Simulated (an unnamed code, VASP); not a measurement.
# ZrO2 in two plane-wave programs

Wanted: the spread between two codes on one cell, functional and k mesh. The cell is taken from a series of runs on this material, whose earlier steps may have relaxed, scaled, displaced or heated it; both programs get it as it stands.

Program: the unnamed code. Level of theory: plane waves, with VASP 6.6.1 beside it; PBE. Results are calculated unless marked as measured.

## 1. The starting structure

It takes space group P4_2/nmc (No. 137, tetragonal). The conventional cell has a = 3.612 Å, b = 3.612 Å, c = 5.256 Å, α = 90.00°, β = 90.00°, γ = 90.00°. Nearest to O lie 4 Zr at 2.08 to 2.42 Å. Nearest to Zr lie 8 O at 2.08 to 2.42 Å. Farther neighbours and most contacts between anions are not listed.

## 2. The unnamed code: zone-centre phonons, PBE

The unnamed code runs on its PAW soft_1 files.

Second derivatives magnify differences that forces hide, and they need a tight electronic threshold.

Input file input.yaml:

```yaml
crystal:
  lattice:
    - [3.6121611311, 0.0, 0.0]
    - [0.0, 3.6121611311, 0.0]
    - [0.0, 0.0, 5.2563930934]
  atoms:
    - { symbol: O, position: [0.0, 0.5, 0.1948269469] }
    - { symbol: O, position: [0.0, 0.5, 0.6948269469] }
    - { symbol: O, position: [0.5, 0.0, 0.3051730531] }
    - { symbol: O, position: [0.5, 0.0, 0.8051730531] }
    - { symbol: Zr, position: [0.0, 0.0, 0.0] }
    - { symbol: Zr, position: [0.5, 0.5, 0.5] }
kpoints:
  mp_grid: { grid: [8, 8, 6] }
hamiltonian:
  xc: pbe
  pseudopotentials: { kind: paw, paw: { folder: soft_1 } }
scf:
  occupations: { method: fixed }
output:
  eigenvalues: true
phonons:
  method: dfpt
  dielectric: true
  rigid_motions: translations
```

Started as:

```
$ dft run input.yaml --threads 4 --pin off --max-ram 16384MiB --backend cpu --events-out ev --progress --plain --runs-dir out
```

Numbers of over 12 decimals in the logs are rounded to 6 here.

Output:

```text
Engine: dft, aarch64-unknown-linux-gnu
Pseudopotentials: kind: paw
Pseudopotential: O, paw, valence charge 6, recommended cutoff 420 eV (normal), soft_1/O.paw
Pseudopotential: Zr, paw, valence charge 12, recommended cutoff 420 eV (normal), soft_1/Zr.paw
Functional definition: PBE
  parameter kappa = 0.804
  parameter beta = 0.066725
  exchange = pbe_x(kappa = kappa, mu = beta*pi^2/3)
  correlation = pbe_c(beta = beta)
Crystal: 6 atoms, lattice volume = 68.584 Å³
Basis set: ecut = 420 eV, 1321 PW (Γ), exchange–correlation on 60×60×72 points (8 copies of the dense FFT grid, shifted against one another)
Bands: 30, of which v1, the nominal top of the filled ones, is band 24 counted from 1 (23 counted from 0)
Symmetry: 16 space group operations
k-points: 196 of 384 (irreducible under 1 space group operation, time reversal used)
Non-local potential: O, projectors of the file, l = 0: 2, l = 1: 2, l = 2: 1
Non-local potential: Zr, projectors of the file, l = 0: 3, l = 1: 2, l = 2: 2, l = 3: 1
PAW form: soft (Blöchl's): semilocal exchange-correlation on the pseudo side does not see the compensation charge
PAW one-centre angular grid: O, 110 points (default); XC on 64 Gauss nodes
PAW one-centre angular grid: Zr, 590 points (default); XC on 64 Gauss nodes
Initial density: superposition of atomic densities (chi_scale 0.1, normalization cell, long waves kept (reshape's long-wave potential 0.00 eV rms))
Initial wavefunctions: pseudopotential atomic-orbital guess
Functional: x = pbe(κ = 0.804, μ = 0.219515), c = pbe(β = 0.066725)
SCF iter   1: F=—  HF=-10648.085009 eV  |F-HF|=—  |Δ(HF+E_count)|=         —  Δρ=5.80e-2  dr2=2.12e0  ethr=3.10e-3  ⟨swp⟩=4.0  Hψ=21859  notcnv=0  defer=397
preconditioner: auto → Resta (q_TF=auto, 2.571 Å⁻¹)  ε∞=4.1  [insulator: Δε(μ)=4.210 eV  Ē_g=16.850 eV  n_scr=20 (ndim 8)  ℏωp=29.7 eV  f_vac=0.000  ε∞_Penn≈4.1]
SCF iter   2: F=—  HF=-10647.911356 eV  |F-HF|=—  |Δ(HF+E_count)|=   1.74e-1  Δρ=3.36e-2  dr2=5.35e-1  ethr=3.10e-3  ⟨swp⟩=2.4  Hψ=10108  notcnv=0  defer=672
SCF iter   3: F=—  HF=-10647.921856 eV  |F-HF|=—  |Δ(HF+E_count)|=   1.05e-2  Δρ=1.48e-2  dr2=1.81e-1  ethr=1.11e-3  ⟨swp⟩=2.0  Hψ=8347  notcnv=0  defer=679
SCF iter   4: F=—  HF=-10647.909975 eV  |F-HF|=—  |Δ(HF+E_count)|=   1.19e-2  Δρ=3.25e-3  dr2=6.40e-3  ethr=3.76e-4  ⟨swp⟩=2.0  Hψ=9024  notcnv=0  defer=776
SCF iter   5: F=—  HF=-10647.915860 eV  |F-HF|=—  |Δ(HF+E_count)|=   5.89e-3  Δρ=6.27e-4  dr2=2.77e-4  ethr=1.33e-5  ⟨swp⟩=2.0  Hψ=8240  notcnv=0  defer=780
SCF iter   6: F=—  HF=-10647.916229 eV  |F-HF|=—  |Δ(HF+E_count)|=   3.69e-4  Δρ=1.44e-4  dr2=1.14e-5  ethr=5.77e-7  ⟨swp⟩=2.4  Hψ=9766  notcnv=0  defer=782
SCF iter   7: F=—  HF=-10647.916242 eV  |F-HF|=—  |Δ(HF+E_count)|=   1.35e-5  Δρ=1.80e-5  dr2=1.24e-7  ethr=2.38e-8  ⟨swp⟩=2.0  Hψ=9206  notcnv=0  defer=390
SCF iter   8: F=—  HF=-10647.916243 eV  |F-HF|=—  |Δ(HF+E_count)|=   7.89e-7  Δρ=2.44e-6  dr2=2.39e-9  ethr=2.59e-10  ⟨swp⟩=2.0  Hψ=10023  notcnv=0  defer=390
SCF iter   9: F=-10647.916243 eV  HF=-10647.916243 eV  |F-HF|=1.31e-10  |Δ(HF+E_count)|=   5.66e-9  Δρ=3.05e-7  dr2=4.22e-11  ethr=1.00e-12  ⟨swp⟩=10.8  Hψ=39287  notcnv=0
SCF 1 converged in 9 iterations: F = -10647.916243 eV  dr2 = 4.22e-11
  greatest PAW one-centre occupation: 0.997 electrons in one spin orbital (limit 2), on the Zr atom at site 5 (counted from 0), in its partial waves of l = 0
DFPT response loops at Γ: preconditioner auto → none (the input reference at scf.mixing.eps_inf says where Resta's filter doesn't serve); β = 0.50; Broyden in place of MSR1
SCF converged after 9 iterations
Free energy (F): -10647.916243 eV
Harris-Foulkes:  -10647.916243 eV  (|F-HF|=1.31e-10)
Internal energy: -10647.916243 eV  (E = F + TS)
E sigma→0 (E₀):  -10647.916243 eV
Fermi energy:    10.837169 eV
--- Per-component energies (eV) ---
  E_band       = -157.540118
  E_kinetic    = 1310.374118
  E_local      = -2318.380470  (includes V_loc(G=0)·N_el)
  E_nonlocal   = 352.899496
  E_hartree    = 797.116891
  E_xc         = -599.879241
  E_vxc        = -736.382065  (∫ρ·V_xc dr)
  E_paw        = -6577.218870  (= ΣΔE_a)
  E_vpaw       = -360.287972  (= ΣTr[D̂ρ^β])
  E_aug_tail   = 0.003109  (compensation charges beyond the density's cutoff)
  E_ewald      = -3612.831277
  E_smearing   = -0.000000  (= −TS)
  E_closure    = 0.000000  (closes the sum)
  Σ components = -10647.916243   (vs F -10647.916243, Δ=0.00e0)
--- Band table (eV; the first three rows and the last of 196) ---
  k-point 0: bands = [... 20 lower, 10.0454, 10.6851, 10.7414, 10.7414, 14.8910, 15.4127, 16.0379, 16.2282, ... 2 higher]
  k-point 1: bands = [... 20 lower, 9.7759, 10.2821, 10.7600, 10.7600, 14.9568, 15.5204, 15.9470, 16.2128, ... 2 higher]
  k-point 2: bands = [... 20 lower, 10.1243, 10.1243, 10.7985, 10.7985, 15.1430, 15.7112, 15.7886, 16.1954, ... 2 higher]
  k-point 195: bands = [... 20 lower, 9.3561, 9.3561, 10.7402, 10.7402, 15.9653, 15.9653, 16.5379, 16.5379, ... 2 higher]
--- Phonons (Γ-DFPT): 5 representative perturbations + reference, on 196 of 384 k-points (Σ response iterations 16) ---
  k mesh reduced under 1 symmetry operation, with k and −k counted as one. Each operation leaves every solved perturbation unchanged. A smaller set is not considered because the run solves the response to a homogeneous field
  ASR residual: 1.222e-4 → 0.000e0 eV/Å²; symmetrization residual: 6.013e-6 eV/Å²
  ASR residual per site (eV/Å²): 1.73e-5 1.73e-5 1.73e-5 1.73e-5 1.22e-4 1.22e-4
  Γ frequencies (cm⁻¹): 0.00 0.00 0.00 84.52 84.52 125.33 125.33 286.84 297.08 322.79 419.01 419.01 427.24 427.24 576.98 622.30 624.53 624.53
  ε∞ (high-frequency dielectric tensor):
        5.721156     0.000000    -0.000000
        0.000000     5.721156     0.000000
       -0.000000    -0.000000     5.017025
  ε⁰ (static dielectric tensor: ions relaxed, cell fixed):
      103.475947    -0.000000     0.000000
       -0.000000   103.475947    -0.000000
        0.000000    -0.000000    18.643154
  ε⁰ − ε∞ (ionic part):
       97.754791    -0.000000     0.000000
       -0.000000    97.754791    -0.000000
        0.000000    -0.000000    13.626129
  softest optical mode at Γ: 84.52 cm⁻¹; the repairs (sum rule, projections) moved no ω² at Γ by more than (1.48 cm⁻¹)²
  Born effective charges Z* (e; rows j = field, columns β = displacement):
    site 0:
        -2.03498    0.00000   -0.00000
        -0.00000   -3.75605    0.00000
        -0.00000    0.00000   -2.42063
    site 1:
        -3.75605    0.00000    0.00000
         0.00000   -2.03498   -0.00000
         0.00000    0.00000   -2.42063
    site 2:
        -2.03498    0.00000   -0.00000
         0.00000   -3.75605    0.00000
         0.00000   -0.00000   -2.42063
    site 3:
        -3.75605    0.00000    0.00000
         0.00000   -2.03498   -0.00000
        -0.00000   -0.00000   -2.42063
    site 4:
         5.79103   -0.00000    0.00000
        -0.00000    5.79103    0.00000
        -0.00000    0.00000    4.84127
    site 5:
[...]
Z* charge neutrality: 1.489e-5 e pre-enforcement
  k-mesh period / interband length: 28.9 Å / 1.29 Å = 22.36 at k = (0.0000, 0.0000, 0.0000), direct gap 4.150 eV — 14 or more, which is no proof of convergence
  optical modes at Γ without the LO–TO term, one row a degenerate level:
      ω (cm⁻¹)  modes    IR ((D/Å)²/amu)
[...]
optical modes at Γ + LO–TO along q̂ = [1.0000, 0.0000, 0.0000]:
      ω (cm⁻¹)  modes    IR ((D/Å)²/amu)
[...]
optical modes at Γ + LO–TO along q̂ = [0.0000, 1.0000, 0.0000]:
      ω (cm⁻¹)  modes    IR ((D/Å)²/amu)
[...]
optical modes at Γ + LO–TO along q̂ = [0.0000, 0.0000, 1.0000]:
      ω (cm⁻¹)  modes    IR ((D/Å)²/amu)
[...]
286.84      1             0.0000
        297.08      1             0.0000
        419.01      2             0.0000
        427.24      2            98.1162
        576.98      1             0.0000
        622.23      1            45.6529
        622.30      1             0.0000
        624.53      2             0.0000
```

It took 2.1 min on 4 threads of Arm Neoverse V1, shared host; peak memory 1.8 GiB.

(Part 1 of 3 ends here.)

[Lines on the potential files, build, host, timing and source positions are cut from VASP's logs without a mark.]

[Logs are printed without paths, hosts, clocks, repeated set-up lines and the standing remarks that a program may print on its own settings, such as how far it seeks lower states.]

[Hosts, paths, dates, database ids (printed as entryN), source tags and the programs' standing remarks are cut or masked in the printed files.]

[VASP runs that did not converge can be left out without a line of their own.]
